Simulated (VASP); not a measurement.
# Zr2CN (R-3m) in VASP: notebook, part 2 of 2

VASP 6.6.1. Earlier steps stand in the parts before.

**4. Single point, LDA**

INCAR

```
SYSTEM = Zr2CN
ALGO = Normal
EDIFF = 1E-6
ENCUT = 520
GGA = CA
ISIF = 2
ISMEAR = -1
LASPH = .True.
LCHARG = .True.
LELF = .True.
LREAL = .False.
LVHAR = .True.
LWAVE = .False.
NBANDS = 24
NELM = 60
PREC = Accurate
SIGMA = 0.1
```

KPOINTS

```
k-points
0
Gamma
  7 7 7
  0 0 0
```

POSCAR

```
Zr2CN
1.0
    1.6449828000      0.9497312600      5.3726182900
   -1.6449828000      0.9497312600      5.3726182900
    0.0000000000     -1.8994625200      5.3726182900
Zr C N
2 1 1
Direct
    0.7490672600      0.7490672600      0.7490672600
    0.2509327400      0.2509327400      0.2509327400
    0.0000000000      0.0000000000      0.0000000000
    0.5000000000      0.5000000000      0.5000000000
```

Potentials or basis: VASP PAW LDA potentials, release 64 (Zr_sv, C, N).

Command:

```sh
$ cat potpaw_LDA.64/Zr_sv/POTCAR potpaw_LDA.64/C/POTCAR potpaw_LDA.64/N/POTCAR > POTCAR
$ mpirun -np 1 vasp_std > vasp.out
```

OUTCAR:

```text
SYSTEM = Zr2CN
   EDIFF = 1E-6
   ENCUT = 520
   GGA = CA
   ISIF = 2
   ISMEAR = -1
   LASPH = .True.
   LREAL = .False.
   NELM = 60
   PREC = Accurate

 ion  position               nearest neighbor table
   1  0.749  0.749  0.749-   3 2.32   3 2.32   3 2.32   4 2.34   4 2.34   4 2.34   2 3.27   2 3.27
                             2 3.27   2 3.31   2 3.31   2 3.31
   2  0.251  0.251  0.251-   3 2.32   3 2.32   3 2.32   4 2.34   4 2.34   4 2.34   1 3.27   1 3.27
                             1 3.27   1 3.31   1 3.31   1 3.31
   3  0.000  0.000  0.000-   1 2.32   2 2.32   1 2.32   1 2.32   2 2.32   2 2.32
   4  0.500  0.500  0.500-   2 2.34   1 2.34   2 2.34   2 2.34   1 2.34   1 2.34

  LATTYP: Found a trigonal (rhomboedric) cell.
 ALAT       =     5.6985072755
 COS(alpha) =     0.8333403358

  Lattice vectors:

 A1 = (   1.6449828000,   0.9497312600,   5.3726182900)
 A2 = (  -1.6449828000,   0.9497312600,   5.3726182900)
 A3 = (   0.0000000000,  -1.8994625200,   5.3726182900)

Analysis of symmetry for initial positions (statically):
=====================================================================
 Subroutine PRICEL returns:
 Original cell was already a primitive cell.

 Routine SETGRP: Setting up the symmetry group for a
 trigonal (rhombohedral) supercell.

 Subroutine GETGRP returns: Found 12 space group operations
 (whereof 12 operations were pure point group operations)
 out of a pool of 12 trial point group operations.

The static configuration has the point symmetry D_3d.

Analysis of symmetry for dynamics (positions and initial velocities):
=====================================================================
 Subroutine PRICEL returns:
 Original cell was already a primitive cell.

 Routine SETGRP: Setting up the symmetry group for a
 trigonal (rhombohedral) supercell.

 Subroutine GETGRP returns: Found 12 space group operations
[... 123 lines left out ...]
   EFERMI_NEDOS =   21; number of points for ismear=-14 and -15
   IALGO  =     38    algorithm
   IMIX   =      4    mixing-type and parameters
     AMIX     =   0.40;   BMIX     =  1.00
     AMIX_MAG =   1.60;   BMIX_MAG =  1.00
  volume/ion in A,a.u.               =      12.59        84.96
  Fermi-wavevector in a.u.,A,eV,Ry     =   1.421935  2.687067 27.509602  2.021899
  Thomas-Fermi vector in A             =   2.542692
   LORBIT       =      0    0 simple, 1 ext, 2 COOP (PROOUT), +10 PAW based schemes
   GGA     = CA    functional components
   LHFCALC =     F    Hartree Fock is set to
   AEXX    =    0.0000 exact exchange contribution
   IVDW    =     0    specifies the selected vdW correction
   LEPSILON=     F    determine dielectric tensor
   LRPA    =     F    only Hartree local field effects (RPA)
 non-spin polarized calculation
  energy-cutoff  :      520.00
  volume of cell :       50.36
 maximum number of plane-waves:      1374
   NGX = 21   NGY = 21   NGZ = 21

 number of electron      32.9999999 magnetization

 Free energy of the ion-electron system (eV)
  ---------------------------------------------------
  ext. energy  EPLUGINS =         0.00000000
  ---------------------------------------------------
  free energy    TOTEN  =       -43.81366768 eV

  energy without entropy =      -43.77954951  energy(sigma->0) =      -43.79660860

 E-fermi :  10.5829     XC(G=0): -12.5270

 val. band max:       10.5401568737   @ k =   0.4286   0.0000   0.0000
 cond. band min:      10.6014002680   @ k =   0.1429  -0.0000   0.0000
 fundamental gap:      0.0612433943
 Fermi energy:        10.5828695493

 k-point     1 :       0.0000    0.0000    0.0000
  band No.  band energies     occupation
      1     -38.1050      2.00000
      2     -37.9852      2.00000
      3     -16.9107      2.00000
      4     -16.0088      2.00000
      5     -16.0088      2.00000
      6     -15.9253      2.00000
[... 637 lines left out ...]
     23      14.8867      0.00000
     24      15.3481      0.00000

 [... further k-points ...]

------------------------ aborting loop because EDIFF is reached ----------------------------------------

  FORCE on cell =-STRESS in cart. coord.  units (eV):
  Direction    XX          YY          ZZ          XY          YZ          ZX
  --------------------------------------------------------------------------------------
  -------------------------------------------------------------------------------------
  Total       -3.0893700     -3.0893700     -3.0082136     -0.0000000     -0.0000000      0.0000000
  in kB      -98.2836281    -98.2836277    -95.7017590     -0.0000000     -0.0000000      0.0000000
  external PRESSURE =     -97.4230049 kB  Pullay stress =       0.0000000 kB

 VOLUME and BASIS-vectors are now :
 -----------------------------------------------------------------------------
  energy-cutoff  :      520.00
  volume of cell :       50.36
      direct lattice vectors                 reciprocal lattice vectors
     1.644982800  0.949731260  5.372618290     0.303954546  0.175488239  0.062042996
    -1.644982800  0.949731260  5.372618290    -0.303954546  0.175488239  0.062042996
     0.000000000 -1.899462520  5.372618290     0.000000000 -0.350976479  0.062042996

 POSITION                                       TOTAL-FORCE (eV/Angst)
 -----------------------------------------------------------------------------------
      0.00000      0.00000     12.07336         0.000000      0.000000      0.106227
      0.00000      0.00000      4.04450         0.000000     -0.000000     -0.106227
      0.00000      0.00000      0.00000         0.000000     -0.000000     -0.000000
      0.00000      0.00000      8.05893        -0.000000      0.000000      0.000000
 -----------------------------------------------------------------------------------
    total drift:                               -0.000000      0.000000      0.000000

  FREE ENERGIE OF THE ION-ELECTRON SYSTEM (eV)
  ---------------------------------------------------
  free  energy   TOTEN  =       -43.8136676838 eV

  energy  without entropy=      -43.7795495062  energy(sigma->0) =      -43.79660860
```

OSZICAR:

```text
N       E                     dE             d eps       ncg     rms          rms(c)
DAV:   1     0.267596993559E+03    0.26760E+03   -0.17501E+04  2120   0.137E+03
DAV:   2    -0.291371993852E+02   -0.29673E+03   -0.28173E+03  2512   0.391E+02
DAV:   3    -0.505004580163E+02   -0.21363E+02   -0.21186E+02  3792   0.873E+01
DAV:   4    -0.511713340426E+02   -0.67088E+00   -0.67044E+00  2472   0.150E+01
DAV:   5    -0.511990109957E+02   -0.27677E-01   -0.27674E-01  3376   0.225E+00    0.300E+01
DAV:   6    -0.440822704955E+02    0.71167E+01   -0.36251E+01  2480   0.313E+01    0.117E+01
DAV:   7    -0.438767150736E+02    0.20556E+00   -0.28595E+00  3264   0.888E+00    0.795E+00
DAV:   8    -0.438240766553E+02    0.52638E-01   -0.31133E-01  2776   0.354E+00    0.762E-01
DAV:   9    -0.438134592318E+02    0.10617E-01   -0.62568E-02  2872   0.151E+00    0.433E-01
DAV:  10    -0.438137017096E+02   -0.24248E-03   -0.66221E-03  2576   0.574E-01    0.335E-01
DAV:  11    -0.438136774604E+02    0.24249E-04   -0.13108E-03  2952   0.257E-01    0.359E-02
DAV:  12    -0.438136697957E+02    0.76646E-05   -0.66113E-05  2984   0.594E-02    0.311E-02
DAV:  13    -0.438136677226E+02    0.20731E-05   -0.77472E-06  2840   0.160E-02    0.188E-03
DAV:  14    -0.438136676838E+02    0.38764E-07   -0.28702E-07  1400   0.409E-03
   1 F= -.43813668E+02 E0= -.43796609E+02  d E =-.341182E-01
```

Wall time 2 min (1 thread of AMD EPYC 7R13 (Zen 3), shared host); peak memory 0.21 GiB.

What came out:

* Free energy: -43.8137 eV
* Pressure: -9.7 GPa
* Largest force: 0.106 eV/Å
* Band gap on the k mesh: zero (an odd number of electrons rules out a gap without spin polarisation)

Forces in eV/Å, atoms in the order of the input:
```
Zr   0.000  0.000  0.106
Zr   0.000  0.000 -0.106
C    0.000  0.000  0.000
N    0.000  0.000  0.000
```

Caveat: the cell stands under tension.

**5. Overview**

```csv
level,potentials or basis,gap on the mesh (eV),pressure (GPa),largest force (eV/Å)
BLYP,"VASP PAW PBE potentials, release 64 (Zr_sv, C, N)",none,8.6,0.01
PBEsol,"VASP PAW PBE potentials, release 64 (Zr_sv, C, N)",none,-5.6,0.08
LDA,"VASP PAW LDA potentials, release 64 (Zr_sv, C, N)",none,-9.7,0.11
```

Alike in all rows: task single point; no spin polarisation; cell as given; k mesh 7 × 7 × 7; cutoff (eV) 520; smearing fermi-dirac 0.1 eV.

Caveats: the PAW data sets were made with another functional, which shifts forces and pressure a little (at least some runs); the cell stands under tension (at least some runs); the cell stands under pressure (at least some runs).

Total energies depend on the potentials used, so only differences within one code and one set of settings carry meaning.
